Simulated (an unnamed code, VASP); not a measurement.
# TlPd in two plane-wave programs, part 2 of 2

Wanted: the spread between two codes on one cell, functional and k mesh. The cell is invented: As first built, before any earlier steps moved the atoms (in the runner's words): it takes the LiTlPd2 structure with some of its atoms replaced by other elements, volume scaled by an estimate. It may not be a known or stable phase. The cell is taken from a series of VASP runs on this material, whose earlier steps may have relaxed, scaled or displaced it; both programs get it as it stands.

VASP 6.6.1 and the unnamed code.

So far: Starting point; the unnamed code: zone-centre phonons, LDA.

## 3. VASP: zone-centre phonons, LDA

Level of this step: LDA; plane waves and PAW (Tl_d, Pd); invented cell (VASP).

The same cell, functional (in two slightly different forms), mesh and smearing now go to VASP, with its own data sets and cutoff.

Lines of VASP's logs that name or quote its potential files are left out.

File INCAR:

```
SYSTEM = TlPd
PREC = Accurate
ENCUT = 400
EDIFF = 1E-08
NELM = 100
ISMEAR = 1
SIGMA = 0.2
LREAL = .FALSE.
ALGO = Normal
GGA = CA
NBANDS = 17
LORBIT = 11
LWAVE = .FALSE.
LCHARG = .FALSE.
IBRION = 8
ISIF = 2
```

File POSCAR:

```
TlPd
1.0
    3.1642738103      0.0000000000      0.0000000000
    0.0000000000      3.1642738103      0.0000000000
    0.0000000000      0.0000000000      3.5816713420
Tl Pd
1 1
Direct
    0.5000000000      0.5000000000      0.0000000000
    0.0000000000      0.0000000000      0.5000000000
```

File KPOINTS:

```
Automatic mesh
0
Gamma
6 6 6
0 0 0
```

Potentials, in the order of the species: Tl_d and Pd (LDA family, release 64).

Launch:

```sh
$ mpirun -np 1 vasp_std
```

Numbers of over 12 decimals in the logs are rounded to 6 here.

The log of the run:

```text
[banner, memory and clock lines left out]
running    1 mpi-ranks, on    1 nodes
 distrk:  each k-point on    1 cores,    1 groups
 distr:  one band on    1 cores,    1 groups

 POSCAR found type information on POSCAR TlPd
 POSCAR found :  2 types and       2 ions
 LDA part: xc-table for (Slater(with rela. corr.)+CA(PZ))
 , standard interpolation
 POSCAR, INCAR and KPOINTS ok, starting setup
 FFT: planning ... GRIDC
 FFT: planning ... GRID_SOFT
 FFT: planning ... GRID
 WAVECAR not read
 entering main loop
       N       E                     dE             d eps       ncg     rms          rms(c)
DAV:   1     0.994306646644E+02    0.99431E+02   -0.10690E+04  1368   0.106E+03
DAV:   2    -0.845097372972E+01   -0.10788E+03   -0.10532E+03  1459   0.258E+02
DAV:   3    -0.995625083963E+01   -0.15053E+01   -0.15020E+01  1614   0.317E+01
DAV:   4    -0.996374912920E+01   -0.74983E-02   -0.74977E-02  1599   0.225E+00
DAV:   5    -0.996384572465E+01   -0.96595E-04   -0.96594E-04  1645   0.260E-01    0.940E+00
DAV:   6    -0.977676998307E+01    0.18708E+00   -0.28791E-01  1448   0.539E+00    0.584E+00
DAV:   7    -0.974052880904E+01    0.36241E-01   -0.86944E-02  1442   0.305E+00    0.194E+00
DAV:   8    -0.973746077507E+01    0.30680E-02   -0.17195E-02  1497   0.126E+00    0.257E-01
DAV:   9    -0.973645355265E+01    0.10072E-02   -0.42556E-03  1434   0.601E-01    0.417E-02
DAV:  10    -0.973645214695E+01    0.14057E-05   -0.40803E-05  1696   0.578E-02    0.272E-02
DAV:  11    -0.973645091798E+01    0.12290E-05   -0.17752E-06  1532   0.122E-02    0.210E-03
DAV:  12    -0.973645091157E+01    0.64092E-08   -0.80607E-08  1584   0.248E-03
   1 F= -.97364509E+01 E0= -.97361519E+01  d E =-.896987E-03
 Linear response reoptimize wavefunctions to high precision
DAV:   1    -0.973645091222E+01   -0.64983E-09   -0.39023E-09  1507   0.491E-04
DAV:   2    -0.973645091228E+01   -0.56843E-10   -0.10367E-10   805   0.735E-05
 Linear response DOF=           4
 Linear response progress:
  Degree of freedom:   1/  4
       N       E                     dE             d eps       ncg     rms          rms(c)
RMM:   1    -0.326061674944E+00   -0.32606E+00   -0.16477E-01  3416   0.394E+00
RMM:   2    -0.327079949872E+00   -0.10183E-02   -0.20215E-03  3323   0.362E-01    0.531E-02
RMM:   3    -0.326795450206E+00    0.28450E-03   -0.46648E-05  3686   0.499E-02    0.292E-02
RMM:   4    -0.326515890849E+00    0.27956E-03   -0.35335E-05  3599   0.356E-02    0.598E-03
RMM:   5    -0.326512223013E+00    0.36678E-05   -0.50212E-07  3782   0.563E-03    0.318E-03
RMM:   6    -0.326501551789E+00    0.10671E-04   -0.20653E-07  3642   0.292E-03    0.408E-04
RMM:   7    -0.326500618756E+00    0.93303E-06   -0.18460E-08  3768   0.610E-04    0.143E-04
RMM:   8    -0.326500299729E+00    0.31903E-06   -0.24718E-08  3870   0.182E-04    0.383E-05
RMM:   9    -0.326500129096E+00    0.17063E-06   -0.23633E-08  3936   0.856E-05    0.153E-05
RMM:  10    -0.326500115945E+00    0.13151E-07   -0.17375E-08  3940   0.653E-05    0.594E-06
RMM:  11    -0.326500101535E+00    0.14410E-07   -0.10254E-08  3730   0.573E-05    0.171E-06
RMM:  12    -0.326500100358E+00    0.11772E-08   -0.10454E-08  3643   0.529E-05    0.288E-07
 first order change of Fermi-energy  -0.20121E-03
 force on displaced ion       1 direction 1 :  -3.190   0.000   0.000
 Linear response progress:
  Degree of freedom:   2/  4
       N       E                     dE             d eps       ncg     rms          rms(c)
RMM:   1    -0.336764605477E+00   -0.33676E+00   -0.16195E-01  2159   0.398E+00
RMM:   2    -0.337430237194E+00   -0.66563E-03   -0.22631E-03  2082   0.384E-01    0.678E-02
RMM:   3    -0.337153277590E+00    0.27696E-03   -0.67881E-05  2266   0.572E-02    0.366E-02
RMM:   4    -0.336892000000E+00    0.26128E-03   -0.44080E-05  2207   0.385E-02    0.748E-03
RMM:   5    -0.336875062144E+00    0.16938E-04   -0.77637E-07  2335   0.640E-03    0.337E-03
RMM:   6    -0.336864852594E+00    0.10210E-04   -0.16013E-07  2275   0.238E-03    0.192E-04
RMM:   7    -0.336864937310E+00   -0.84716E-07   -0.15867E-08  2365   0.439E-04    0.104E-04
RMM:   8    -0.336864979899E+00   -0.42589E-07   -0.37098E-09  2380   0.153E-04    0.576E-05
RMM:   9    -0.336864902096E+00    0.77803E-07   -0.15350E-08  2457   0.819E-05    0.244E-05
RMM:  10    -0.336864811447E+00    0.90650E-07   -0.85134E-09  2424   0.725E-05    0.299E-06
RMM:  11    -0.336864812951E+00   -0.15048E-08   -0.69722E-09  2505   0.578E-05    0.110E-06
 first order change of Fermi-energy  -0.28862E-03
 force on displaced ion       1 direction 3 :  -0.000  -0.000  -4.652
 Linear response progress:
  Degree of freedom:   3/  4
       N       E                     dE             d eps       ncg     rms          rms(c)
RMM:   1    -0.257834697862E+00   -0.25783E+00   -0.25941E-01  3624   0.284E+00
RMM:   2    -0.255497689036E+00    0.23370E-02   -0.11355E-02  3328   0.511E-01    0.630E-02
RMM:   3    -0.255695503513E+00   -0.19781E-03   -0.73052E-05  3531   0.603E-02    0.345E-02
RMM:   4    -0.255869048576E+00   -0.17355E-03   -0.48655E-05  3529   0.423E-02    0.533E-03
RMM:   5    -0.255864405286E+00    0.46433E-05   -0.63904E-07  3602   0.631E-03    0.297E-03
RMM:   6    -0.255860017293E+00    0.43880E-05   -0.17497E-07  3502   0.268E-03    0.443E-04
RMM:   7    -0.255857834470E+00    0.21828E-05   -0.93652E-09  3636   0.447E-04    0.250E-04
RMM:   8    -0.255854221578E+00    0.36129E-05   -0.78052E-09  3627   0.225E-04    0.348E-05
RMM:   9    -0.255853589139E+00    0.63244E-06   -0.63216E-09  3719   0.843E-05    0.197E-05
RMM:  10    -0.255853729332E+00   -0.14019E-06   -0.38985E-09  3673   0.598E-05    0.333E-06
RMM:  11    -0.255853735462E+00   -0.61306E-08   -0.15597E-09  3956   0.431E-05    0.194E-06
 first order change of Fermi-energy   0.95551E-03
 force on displaced ion       2 direction 1 :  -3.173   0.000   0.000
 Linear response progress:
  Degree of freedom:   4/  4
       N       E                     dE             d eps       ncg     rms          rms(c)
RMM:   1    -0.265894758722E+00   -0.26589E+00   -0.27181E-01  2298   0.287E+00
RMM:   2    -0.261785217815E+00    0.41095E-02   -0.14704E-02  2065   0.579E-01    0.829E-02
RMM:   3    -0.262132515539E+00   -0.34730E-03   -0.13649E-04  2190   0.773E-02    0.443E-02
RMM:   4    -0.262396537274E+00   -0.26402E-03   -0.44851E-05  2206   0.412E-02    0.921E-03
RMM:   5    -0.262430444712E+00   -0.33907E-04   -0.17636E-06  2244   0.826E-03    0.328E-03
RMM:   6    -0.262432101083E+00   -0.16564E-05   -0.15611E-07  2223   0.256E-03    0.617E-04
RMM:   7    -0.262427732884E+00    0.43682E-05   -0.43491E-09  2259   0.540E-04    0.289E-04
RMM:   8    -0.262422955746E+00    0.47771E-05   -0.66377E-09  2235   0.330E-04    0.818E-05
RMM:   9    -0.262423053782E+00   -0.98036E-07    0.21676E-09  2252   0.136E-04    0.221E-05
RMM:  10    -0.262423204775E+00   -0.15099E-06    0.25329E-08  2318   0.693E-05    0.485E-06
RMM:  11    -0.262423192666E+00    0.12109E-07    0.74274E-08  2162   0.442E-05    0.150E-06
RMM:  12    -0.262423187142E+00    0.55236E-08   -0.36165E-08  1914   0.366E-05    0.367E-07
 first order change of Fermi-energy   0.89182E-03
 force on displaced ion       2 direction 3 :   0.000  -0.000  -4.624
 Linear response finished
```

From OUTCAR (step 3):

```text
ion  position               nearest neighbor table
   1  0.500  0.500  0.000-   2 2.87   2 2.87   2 2.87   2 2.87   2 2.87   2 2.87   2 2.87   2 2.87

  LATTYP: Found a simple tetragonal cell.
 ALAT       =     3.1642738103
 C/A-ratio  =     1.1319094227

 Subroutine GETGRP returns: Found 16 space group operations
 (whereof 16 operations were pure point group operations)

The static configuration has the point symmetry D_4h.

 Found     40 irreducible k-points:

   k-points           NKPTS =     40   k-points in BZ     NKDIM =     40   number of bands    NBANDS=     17

   dimension x,y,z NGX =    24 NGY =   24 NGZ =   24
   dimension x,y,z NGXF=    48 NGYF=   48 NGZF=   48

   ENCUT  =  400.0 eV  29.40 Ry    5.42 a.u.   5.16  5.16  5.84*2*pi/ulx,y,z

   NELECT =      23.0000    total number of electrons

 k-points in reciprocal lattice and weights: Automatic mesh
   0.00000000  0.00000000  0.00000000       0.005
   0.16666667  0.00000000  0.00000000       0.019
   0.33333333  0.00000000  0.00000000       0.019
   0.50000000  0.00000000  0.00000000       0.009
   0.16666667  0.16666667  0.00000000       0.019
   0.33333333  0.16666667  0.00000000       0.037
   0.50000000  0.16666667  0.00000000       0.019
   0.33333333  0.33333333  0.00000000       0.019
   0.50000000  0.33333333  0.00000000       0.019
[...]
0.50000000  0.33333333  0.50000000       0.019
   0.50000000  0.50000000  0.50000000       0.005

 average (electrostatic) potential at core
       1 -79.8021       2 -70.7153

  Total        0.1087307      0.1087307     -0.3956857      0.0000000     -0.0000000      0.0000000
  in kB        4.8576804      4.8576804    -17.6777528      0.0000000     -0.0000000      0.0000000
  external PRESSURE =      -2.6541307 kB  Pullay stress =       0.0000000 kB

  energy-cutoff  :      400.00
  volume of cell :       35.86
      direct lattice vectors                 reciprocal lattice vectors
     3.164273810  0.000000000  0.000000000     0.316028277  0.000000000  0.000000000
     0.000000000  3.164273810  0.000000000     0.000000000  0.316028277  0.000000000
     0.000000000  0.000000000  3.581671342     0.000000000  0.000000000  0.279199263

 POSITION                                       TOTAL-FORCE (eV/Angst)
 -----------------------------------------------------------------------------------
      1.58214      1.58214      0.00000         0.000000      0.000000      0.000000
      0.00000      0.00000      1.79084         0.000000      0.000000      0.000000
 -----------------------------------------------------------------------------------
    total drift:                                0.000000     -0.000000     -0.000000

 Eigenvectors and eigenvalues of the dynamical matrix
 ----------------------------------------------------

   1 f  =    4.022547 THz    25.274409 2PiTHz  134.177728 cm-1    16.635911 meV
             X         Y         Z           dx          dy          dz
      1.582137  1.582137  0.000000     0.000000   -0.000000   -0.586326
      0.000000  0.000000  1.790836    -0.000000    0.000000    0.810075

   2 f  =    3.332093 THz    20.936158 2PiTHz  111.146658 cm-1    13.780423 meV
             X         Y         Z           dx          dy          dz
      1.582137  1.582137  0.000000     0.000000   -0.586196    0.000000
      0.000000  0.000000  1.790836     0.000000    0.810169    0.000000

   3 f  =    3.332093 THz    20.936158 2PiTHz  111.146658 cm-1    13.780423 meV
             X         Y         Z           dx          dy          dz
      1.582137  1.582137  0.000000     0.586196    0.000000    0.000000
      0.000000  0.000000  1.790836    -0.810169   -0.000000    0.000000

   4 f/i=    0.004278 THz     0.026877 2PiTHz    0.142688 cm-1     0.017691 meV
             X         Y         Z           dx          dy          dz
      1.582137  1.582137  0.000000    -0.021536    0.809883   -0.000000
      0.000000  0.000000  1.790836    -0.015583    0.585989    0.000000

   5 f/i=    0.004278 THz     0.026877 2PiTHz    0.142688 cm-1     0.017691 meV
             X         Y         Z           dx          dy          dz
      1.582137  1.582137  0.000000     0.809883    0.021536   -0.000000
      0.000000  0.000000  1.790836     0.585989    0.015583    0.000000

   6 f/i=    0.005812 THz     0.036520 2PiTHz    0.193878 cm-1     0.024038 meV
             X         Y         Z           dx          dy          dz
      1.582137  1.582137  0.000000     0.000000   -0.000000   -0.810075
      0.000000  0.000000  1.790836    -0.000000    0.000000   -0.586326

 ELASTIC MODULI CONTR FROM IONIC RELAXATION (kBar)
 Direction    XX          YY          ZZ          XY          YZ          ZX
 --------------------------------------------------------------------------------
 XX           0.0000      0.0000      0.0000      0.0000      0.0000      0.0000
 YY           0.0000      0.0000      0.0000      0.0000      0.0000      0.0000
 ZZ           0.0000      0.0000      0.0000      0.0000      0.0000      0.0000
 XY           0.0000      0.0000      0.0000      0.0000      0.0000      0.0000
 YZ           0.0000      0.0000      0.0000      0.0000      0.0000      0.0000
 ZX           0.0000      0.0000      0.0000      0.0000      0.0000      0.0000
 --------------------------------------------------------------------------------
```

## 4. Comparison

Known differences besides the potentials themselves: the two LDA forms differ slightly; the data sets hold 31 valence electrons in the unnamed code (default PAW (the set named soft_2) files) and 23 in VASP; the cutoff is 420 eV in the unnamed code and 400 eV in VASP; VASP's log shows a relativistic correction to its local exchange, the unnamed code's none. Total energies have different zeros and are not compared.

Compared:

```
                  quantity  unnamed  VASP  difference
optical mode 1 to 2 (cm⁻¹)   109.3  111.1     -1.68 %
     optical mode 3 (cm⁻¹)   132.2  134.2     -1.45 %
```

Modes are paired by rising frequency and degeneracy, not by their patterns, so a pair may still set unlike modes beside each other.

## 5. Outcome

```
r.m.s. difference of the optical zone-centre modes, each program's sorted by frequency (zone-centre phonons, LDA) : 1.9 cm⁻¹
difference in optical mode 1 to 2 (zone-centre phonons, LDA)                                                      : -1.7 %
```

What this shows: The r.m.s. difference of the optical zone-centre modes, each program's sorted by frequency is 1.9 cm⁻¹ (zone-centre phonons, LDA). Among the rows given in per cent, the largest difference of the zone-centre phonons, LDA pair is in optical mode 1 to 2, -1.7 %. How closely two codes agree says nothing of how well the functional describes the real material.

[Lines on the potential files, build, host, timing and source positions are cut from VASP's logs without a mark.]

[Logs are printed without paths, hosts, clocks, repeated set-up lines and the standing remarks that a program may print on its own settings, such as how far it seeks lower states.]

[Hosts, paths, dates, database ids (printed as entryN), source tags and the programs' standing remarks are cut or masked in the printed files.]
